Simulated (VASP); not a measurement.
# NbRh (P4/mmm) in VASP: a series of runs

Runs on NbRh. Level: PBEsol. Tasks: electric field gradients.

Program: VASP 6.6.1. These are calculated values, not measurements. Logs are shortened: lines on timing, memory, paths and dates and some standing lists are left out, and cuts for length are marked.

## (1) The crystal as given

It takes space group P4/mmm (No. 123, tetragonal). Conventional cell: a = 2.842 Å, b = 2.842 Å, c = 3.809 Å, α = 90.00°, β = 90.00°, γ = 90.00°. Around Nb (site symmetry 4/mmm) lie 8 Rh at 2.77 Å and 4 Nb at 2.84 Å. Around Rh (site symmetry 4/mmm) lie 8 Nb at 2.77 Å and 4 Rh at 2.84 Å.

## (2) Electric field gradients, PBEsol

Input file INCAR:

```
SYSTEM = NbRh
PREC = Accurate
ENCUT = 520
EDIFF = 1E-8
ISMEAR = -1
SIGMA = 0.05
LREAL = .FALSE.
LASPH = .TRUE.
NELM = 80
ALGO = Normal
ISIF = 2
LWAVE = .FALSE.
LCHARG = .FALSE.
GGA = PS
LEFG = .TRUE.
NBANDS = 21
```

Input file KPOINTS:

```
Automatic mesh
0
G
  14 14 11
  0 0 0
```

Input file POSCAR:

```
NbRh
1.0
    2.8420000000      0.0000000000      0.0000000000
    0.0000000000      2.8420000000      0.0000000000
    0.0000000000      0.0000000000      3.8090000000
Nb Rh
1 1
Direct
    0.0000000000      0.0000000000      0.0000000000
    0.5000000000      0.5000000000      0.5000000000
```

Potentials or basis: VASP PAW PBE potentials, release 64 (Nb_sv, Rh_pv).

Started as:

```
$ cat potpaw_PBE.64/Nb_sv/POTCAR potpaw_PBE.64/Rh_pv/POTCAR > POTCAR
$ mpirun -np 1 vasp_std > vasp.out
```

OUTCAR:

```text
SYSTEM = NbRh
   PREC = Accurate
   ENCUT = 520
   EDIFF = 1E-8
   ISMEAR = -1
   LREAL = .FALSE.
   LASPH = .TRUE.
   NELM = 80
   ISIF = 2
   GGA = PS

 ion  position               nearest neighbor table
   1  0.000  0.000  0.000-   2 2.77   2 2.77   2 2.77   2 2.77   2 2.77   2 2.77   2 2.77   2 2.77

   2  0.500  0.500  0.500-   1 2.77   1 2.77   1 2.77   1 2.77   1 2.77   1 2.77   1 2.77   1 2.77

  LATTYP: Found a simple tetragonal cell.
 ALAT       =     2.8420000000
 C/A-ratio  =     1.3402533427

  Lattice vectors:

 A1 = (   2.8420000000,   0.0000000000,   0.0000000000)
 A2 = (   0.0000000000,   2.8420000000,   0.0000000000)
 A3 = (   0.0000000000,   0.0000000000,   3.8090000000)

Analysis of symmetry for initial positions (statically):
=====================================================================
 Subroutine PRICEL returns:
 Original cell was already a primitive cell.

 Routine SETGRP: Setting up the symmetry group for a
 simple tetragonal supercell.

 Subroutine GETGRP returns: Found 16 space group operations
 (whereof 16 operations were pure point group operations)
 out of a pool of 16 trial point group operations.

The static configuration has the point symmetry D_4h.

Analysis of symmetry for dynamics (positions and initial velocities):
=====================================================================
 Subroutine PRICEL returns:
 Original cell was already a primitive cell.

 Routine SETGRP: Setting up the symmetry group for a
 simple tetragonal supercell.

 Subroutine GETGRP returns: Found 16 space group operations
 (whereof 16 operations were pure point group operations)
 out of a pool of 16 trial point group operations.

The dynamic configuration has the point symmetry D_4h.

 Subroutine INISYM returns: Found 16 space group operations
 (whereof 16 operations are pure point group operations),
 and found     1 'primitive' translations

----------------------------------------------------------------------------------------

                                     Primitive cell

  volume of cell :      30.7652

  direct lattice vectors                    reciprocal lattice vectors
     2.842000000  0.000000000  0.000000000     0.351864884  0.000000000  0.000000000
     0.000000000  2.842000000  0.000000000     0.000000000  0.351864884  0.000000000
     0.000000000  0.000000000  3.809000000     0.000000000  0.000000000  0.262536099

  length of vectors
     2.842000000  2.842000000  3.809000000     0.351864884  0.351864884  0.262536099

  position of ions in fractional coordinates (direct lattice)
     0.000000000  0.000000000  0.000000000
     0.500000000  0.500000000  0.500000000

  ion indices of the primitive-cell ions
   primitive index   ion index
                 1           1
                 2           2

----------------------------------------------------------------------------------------

 KPOINTS: Automatic mesh

Automatic generation of k-mesh.
 Grid dimensions read from file:
 generate k-points for:   14   14   11

 Generating k-lattice:

  Cartesian coordinates                     Fractional coordinates (reciprocal lattice)
     0.025133206  0.000000000  0.000000000     0.071428571  0.000000000  0.000000000
     0.000000000  0.025133206  0.000000000     0.000000000  0.071428571  0.000000000
     0.000000000  0.000000000  0.023866918     0.000000000  0.000000000  0.090909091

  Length of vectors
     0.025133206  0.025133206  0.023866918

  Shift w.r.t. Gamma in fractional coordinates (k-lattice)
     0.000000000  0.000000000  0.000000000

 Subroutine IBZKPT returns following result:
 ===========================================

 Found    216 irreducible k-points:

 Following reciprocal coordinates:
            Coordinates               Weight
  0.000000  0.000000  0.000000      1.000000
  0.071429  0.000000  0.000000      4.000000
  0.142857  0.000000  0.000000      4.000000
  0.214286  0.000000  0.000000      4.000000
  0.285714  0.000000  0.000000      4.000000
  0.357143  0.000000  0.000000      4.000000
[... 16 lines left out ...]
  0.285714  0.214286  0.000000      8.000000
  0.357143  0.214286  0.000000      8.000000
 [... further k-points ...]
   k-points           NKPTS =    216   k-points in BZ     NKDIM =    216   number of bands    NBANDS=     21
   number of dos      NEDOS =    301   number of ions     NIONS =      2
   total plane-waves  NPLWV =  16128
   dimension x,y,z NGX =    24 NGY =   24 NGZ =   28
   dimension x,y,z NGXF=    48 NGYF=   48 NGZF=   56
   ions per type =               1   1
   NGX,Y,Z   is equivalent  to a cutoff of  14.04, 14.04, 12.22 a.u.
   NGXF,Y,Z  is equivalent  to a cutoff of  28.08, 28.08, 24.44 a.u.
 SYSTEM =  NbRh
   PREC   = accura    normal or accurate (medium, high low for compatibility)
   ISTART =      0    job   : 0-new  1-cont  2-samecut
   ICHARG =      2    charge: 1-file 2-atom 10-const
   ISPIN  =      1    spin polarized calculation?
   LNONCOLLINEAR =      F non collinear calculations
   LSORBIT =      F    spin-orbit coupling
   LASPH  =      T    aspherical Exc in radial PAW
   ENCUT  =  520.0 eV  38.22 Ry    6.18 a.u.   5.28  5.28  7.08*2*pi/ulx,y,z
   NELM   =     80;   NELMIN=  2; NELMDL= -5     # of ELM steps
   EDIFF  = 0.1E-07   stopping-criterion for ELM
   LREAL  =      F    real-space projection
   EDIFFG = 0.1E-06   stopping-criterion for IOM
   NSW    =      0    number of steps for IOM
   IBRION =     -1    ionic relax: 0-MD 1-quasi-New 2-CG
   NFREE  =      0    steps in history (QN), initial steepest desc. (CG)
   ISIF   =      2    stress and relaxation
   ISYM   =      2    0-nonsym 1-usesym 2-fastsym
   POTIM  = 0.5000    time-step for ionic-motion
   TEBEG  =    0.0;   TEEND  =   0.0 temperature during run
   PSTRESS=    0.0 pullay stress
   NELECT =      28.0000    total number of electrons
   NUPDOWN=      -1.0000    fix difference up-down
   EMIN   =  10.00;   EMAX   =-10.00  energy-range for DOS
   EFERMI =   0.00;   METHOD = LEGACY
   ISMEAR =    -1;   SIGMA  =   0.05  broadening in eV -4-tet -1-fermi 0-gaus
   EFERMI_NEDOS =   21; number of points for ismear=-14 and -15
   IALGO  =     38    algorithm
   IMIX   =      4    mixing-type and parameters
     AMIX     =   0.40;   BMIX     =  1.00
     AMIX_MAG =   1.60;   BMIX_MAG =  1.00
  volume/ion in A,a.u.               =      15.38       103.81
  Fermi-wavevector in a.u.,A,eV,Ry     =   1.586504  2.998058 34.245789  2.516995
  Thomas-Fermi vector in A             =   2.685805
   LORBIT       =      0    0 simple, 1 ext, 2 COOP (PROOUT), +10 PAW based schemes
   GGA     = PS    functional components
   LHFCALC =     F    Hartree Fock is set to
   AEXX    =    0.0000 exact exchange contribution
   IVDW    =     0    specifies the selected vdW correction
   LEPSILON=     F    determine dielectric tensor
   LRPA    =     F    only Hartree local field effects (RPA)
 non-spin polarized calculation
  energy-cutoff  :      520.00
  volume of cell :       30.77
 maximum number of plane-waves:       844
 NGX is ok and might be reduce to    24
   NGX = 11   NGY = 11   NGZ = 15

 number of electron      27.9999998 magnetization

 Free energy of the ion-electron system (eV)
  ---------------------------------------------------
  ext. energy  EPLUGINS =         0.00000000
  ---------------------------------------------------
  free energy    TOTEN  =       -19.95013594 eV

  energy without entropy =      -19.93584971  energy(sigma->0) =      -19.94299283

 E-fermi :  11.9762     XC(G=0): -13.5062

 val. band max:       11.9749636324   @ k =   0.5000   0.2143   0.1818
 cond. band min:      11.9811786108   @ k =   0.5000   0.1429   0.2727
 fundamental gap:      0.0062149783
 Fermi energy:        11.9761941186

 k-point     1 :       0.0000    0.0000    0.0000
  band No.  band energies     occupation
      1     -42.8049      2.00000
      2     -34.4478      2.00000
      3     -34.2339      2.00000
      4     -34.2339      2.00000
      5     -18.8981      2.00000
      6     -18.3577      2.00000
[... 13 lines left out ...]
     20      23.9523      0.00000
     21      23.9523      0.00000

 k-point     2 :       0.0714    0.0000    0.0000
  band No.  band energies     occupation
      1     -42.7995      2.00000
      2     -34.4464      2.00000
      3     -34.2449      2.00000
      4     -34.2328      2.00000
      5     -18.8943      2.00000
      6     -18.4112      2.00000
[... 13 lines left out ...]
     20      23.4419      0.00000
     21      24.3202      0.00000

 k-point     3 :       0.1429    0.0000    0.0000
  band No.  band energies     occupation
      1     -42.7842      2.00000
      2     -34.4423      2.00000
      3     -34.2756      2.00000
      4     -34.2300      2.00000
      5     -18.8837      2.00000
      6     -18.5589      2.00000
[... 13 lines left out ...]
     20      22.2841      0.00000
     21      25.2974      0.00000

 k-point     4 :       0.2143    0.0000    0.0000
  band No.  band energies     occupation
      1     -42.7620      2.00000
      2     -34.4364      2.00000
      3     -34.3198      2.00000
      4     -34.2259      2.00000
      5     -18.8682      2.00000
      6     -18.7674      2.00000
[... 13 lines left out ...]
     20      20.9771      0.00000
     21      25.9838      0.00000

 k-point     5 :       0.2857    0.0000    0.0000
  band No.  band energies     occupation
      1     -42.7373      2.00000
      2     -34.4299      2.00000
      3     -34.3686      2.00000
      4     -34.2213      2.00000
      5     -18.9924      2.00000
      6     -18.8510      2.00000
[... 13 lines left out ...]
     20      22.4717      0.00000
     21      25.3958      0.00000
[... 382 lines left out ...]
     20      24.4194      0.00000
     21      26.9602      0.00000

 k-point    22 :       0.2143    0.2143    0.0000
  band No.  band energies     occupation
      1     -42.7186      2.00000
      2     -34.4259      2.00000
      3     -34.3138      2.00000
      4     -34.3116      2.00000
      5     -18.8311      2.00000
      6     -18.7415      2.00000
[... 13 lines left out ...]
     20      22.2714      0.00000
     21      23.4215      0.00000

 k-point    23 :       0.2857    0.2143    0.0000
  band No.  band energies     occupation
      1     -42.6935      2.00000
      2     -34.4199      2.00000
      3     -34.3620      2.00000
      4     -34.3086      2.00000
      5     -18.9413      2.00000
      6     -18.8098      2.00000
[... 13 lines left out ...]
     20      23.2185      0.00000
     21      23.9370      0.00000

 k-point    24 :       0.3571    0.2143    0.0000
  band No.  band energies     occupation
      1     -42.6708      2.00000
      2     -34.4144      2.00000
      3     -34.4060      2.00000
      4     -34.3050      2.00000
      5     -19.1320      2.00000
      6     -18.7904      2.00000
[... 13 lines left out ...]
     20      24.3068      0.00000
     21      24.3937      0.00000

 [... further k-points ...]
[... 5 lines left out ...]
  --------------------------------------------------------------------------------------
  -------------------------------------------------------------------------------------
  Total       -0.2945234     -0.2945234      0.0553908      0.0000000     -0.0000000      0.0000000
  in kB      -15.3380878    -15.3380878      2.8846254      0.0000000     -0.0000000      0.0000000
  external PRESSURE =      -9.2638501 kB  Pullay stress =       0.0000000 kB

 VOLUME and BASIS-vectors are now :
 -----------------------------------------------------------------------------
  energy-cutoff  :      520.00
  volume of cell :       30.77
      direct lattice vectors                 reciprocal lattice vectors
     2.842000000  0.000000000  0.000000000     0.351864884  0.000000000  0.000000000
     0.000000000  2.842000000  0.000000000     0.000000000  0.351864884  0.000000000
     0.000000000  0.000000000  3.809000000     0.000000000  0.000000000  0.262536099

 POSITION                                       TOTAL-FORCE (eV/Angst)
 -----------------------------------------------------------------------------------
      0.00000      0.00000      0.00000         0.000000      0.000000      0.000000
      1.42100      1.42100      1.90450         0.000000      0.000000      0.000000
 -----------------------------------------------------------------------------------
    total drift:                                0.000000      0.000000     -0.000000

  FREE ENERGIE OF THE ION-ELECTRON SYSTEM (eV)
  ---------------------------------------------------
  free  energy   TOTEN  =       -19.9501359401 eV

  energy  without entropy=      -19.9358497109  energy(sigma->0) =      -19.94299283

 Electric field gradients (V/A^2)
---------------------------------------------------------------------
 ion       V_xx      V_yy      V_zz      V_xy      V_xz      V_yz
---------------------------------------------------------------------
   1      10.397    10.397   -20.793     0.000     0.000     0.000
   2     -14.494   -14.494    28.987     0.000    -0.000     0.000
---------------------------------------------------------------------

 Electric field gradients after diagonalization (V/A^2)
 (convention: |V_zz| > |V_xx| > |V_yy|)
----------------------------------------------------------------------
 ion       V_xx      V_yy      V_zz     asymmetry (V_yy - V_xx)/ V_zz
----------------------------------------------------------------------
   1      10.397    10.397   -20.793       0.000
   2     -14.494   -14.494    28.987       0.000
----------------------------------------------------------------------

           NMR quadrupolar parameters

 Cq : quadrupolar parameter    Cq=e*Q*V_zz/h
 eta: asymmetry parameters     (V_yy - V_xx)/ V_zz
 Q  : nuclear electric quadrupole moment in mb (millibarn)
----------------------------------------------------------------------
 ion       Cq(MHz)       eta       Q (mb)
----------------------------------------------------------------------
   1      -0.050       0.000       1.000
   2       0.070       0.000       1.000
----------------------------------------------------------------------
```

Wall time 3 min (1 thread of Intel Xeon 8259CL, shared host); peak memory 0.25 GiB.

What came out:

```yaml
Free_energy: -19.9501 eV
Pressure: -0.9 GPa
Band_gap_on_the_k_mesh: none (metal or under the smearing width)
```

Levels at points of the mesh, in eV from the Fermi level:
| k point | band 11 | band 12 | band 13 | band 14 | band 15 | band 16 | band 17 | band 18 |
| --- | --- | --- | --- | --- | --- | --- | --- | --- |
| (0.00, 0.00, 0.00) | -2.27 | -2.27 | -0.93 | -0.69 | 1.20 | 4.18 | 4.18 | 4.41 |
| (0.50, 0.00, 0.00) | -3.01 | -1.81 | -1.61 | -1.47 | -1.31 | 1.24 | 2.57 | 2.82 |
| (0.50, 0.50, 0.00) | -4.93 | 0.55 | 1.39 | 3.35 | 3.35 | 3.72 | 3.72 | 3.87 |

Electric field gradients, principal values (V/Å²):
| atom | Vxx | Vyy | Vzz |
| --- | --- | --- | --- |
| 1 Nb | 10.397 | 10.397 | -20.793 |
| 2 Rh | -14.494 | -14.494 | 28.987 |

Caveat: the PAW data sets were made with another functional, which shifts forces and pressure a little.

## (3) Electric field gradients, PBEsol

Input file INCAR:

```
PREC = Accurate
ENCUT = 520
EDIFF = 1E-8
ISMEAR = -1
SIGMA = 0.05
LREAL = F
LASPH = T
NELM = 80
ALGO = Normal
ISIF = 2
LWAVE = F
LCHARG = F
GGA = PS
LEFG = T
NBANDS = 21
```

Input file KPOINTS:

```
Automatic mesh
0
Gamma
  14 14 11
```

POSCAR is that of step 2.

Potentials or basis: VASP PAW PBE potentials, release 64 (Nb_sv, Rh_pv).

Started as:

```
$ cat potpaw_PBE.64/Nb_sv/POTCAR potpaw_PBE.64/Rh_pv/POTCAR > POTCAR
$ mpirun -np 1 vasp_std > vasp.out
```

OUTCAR:

```text
PREC = Accurate
   ENCUT = 520
   EDIFF = 1E-8
   ISMEAR = -1
   LREAL = F
   LASPH = T
   NELM = 80
   ISIF = 2
   GGA = PS

 ion  position               nearest neighbor table
   1  0.000  0.000  0.000-   2 2.77   2 2.77   2 2.77   2 2.77   2 2.77   2 2.77   2 2.77   2 2.77

   2  0.500  0.500  0.500-   1 2.77   1 2.77   1 2.77   1 2.77   1 2.77   1 2.77   1 2.77   1 2.77

  LATTYP: Found a simple tetragonal cell.
 ALAT       =     2.8420000000
 C/A-ratio  =     1.3402533427

  Lattice vectors:

 A1 = (   2.8420000000,   0.0000000000,   0.0000000000)
 A2 = (   0.0000000000,   2.8420000000,   0.0000000000)
[... 790 lines left out ...]
  free  energy   TOTEN  =       -19.9501359401 eV

  energy  without entropy=      -19.9358497109  energy(sigma->0) =      -19.94299283

 Electric field gradients (V/A^2)
---------------------------------------------------------------------
 ion       V_xx      V_yy      V_zz      V_xy      V_xz      V_yz
---------------------------------------------------------------------
   1      10.397    10.397   -20.793     0.000     0.000     0.000
   2     -14.494   -14.494    28.987     0.000    -0.000     0.000
---------------------------------------------------------------------

 Electric field gradients after diagonalization (V/A^2)
 (convention: |V_zz| > |V_xx| > |V_yy|)
----------------------------------------------------------------------
 ion       V_xx      V_yy      V_zz     asymmetry (V_yy - V_xx)/ V_zz
----------------------------------------------------------------------
   1      10.397    10.397   -20.793       0.000
   2     -14.494   -14.494    28.987       0.000
----------------------------------------------------------------------

           NMR quadrupolar parameters

 Cq : quadrupolar parameter    Cq=e*Q*V_zz/h
 eta: asymmetry parameters     (V_yy - V_xx)/ V_zz
 Q  : nuclear electric quadrupole moment in mb (millibarn)
----------------------------------------------------------------------
 ion       Cq(MHz)       eta       Q (mb)
----------------------------------------------------------------------
   1      -0.050       0.000       1.000
   2       0.070       0.000       1.000
----------------------------------------------------------------------
```

stdout:

```text
POSCAR found type information on POSCAR NbRh
 POSCAR found :  2 types and       2 ions
 scaLAPACK will be used
 -----------------------------------------------------------------------------
|                                                                             |
|                                                                             |
|     You enforced a specific xc type in the INCAR file but a different       |
|     I HOPE YOU KNOW WHAT YOU ARE DOING!                                     |
|                                                                             |
 -----------------------------------------------------------------------------

 LDA part: xc-table for (Slater+PW92), standard interpolation
 POSCAR, INCAR and KPOINTS ok, starting setup
 FFT: planning ... GRIDC
 FFT: planning ... GRID_SOFT
 FFT: planning ... GRID
 WAVECAR not read
 entering main loop
ion   1

ion   2
```

Run time: 3.1 min. Hardware: 1 thread of Intel Xeon 8259CL, shared host; peak memory 0.25 GiB.

Results:

```yaml
Free_energy: -19.9501 eV
Pressure: -0.9 GPa
Band_gap_on_the_k_mesh: none (metal or under the smearing width)
```

Electric field gradients, principal values (V/Å²):
| atom | Vxx | Vyy | Vzz |
| --- | --- | --- | --- |
| 1 Nb | 10.397 | 10.397 | -20.793 |
| 2 Rh | -14.494 | -14.494 | 28.987 |

Caveat: the PAW data sets were made with another functional, which shifts forces and pressure a little.
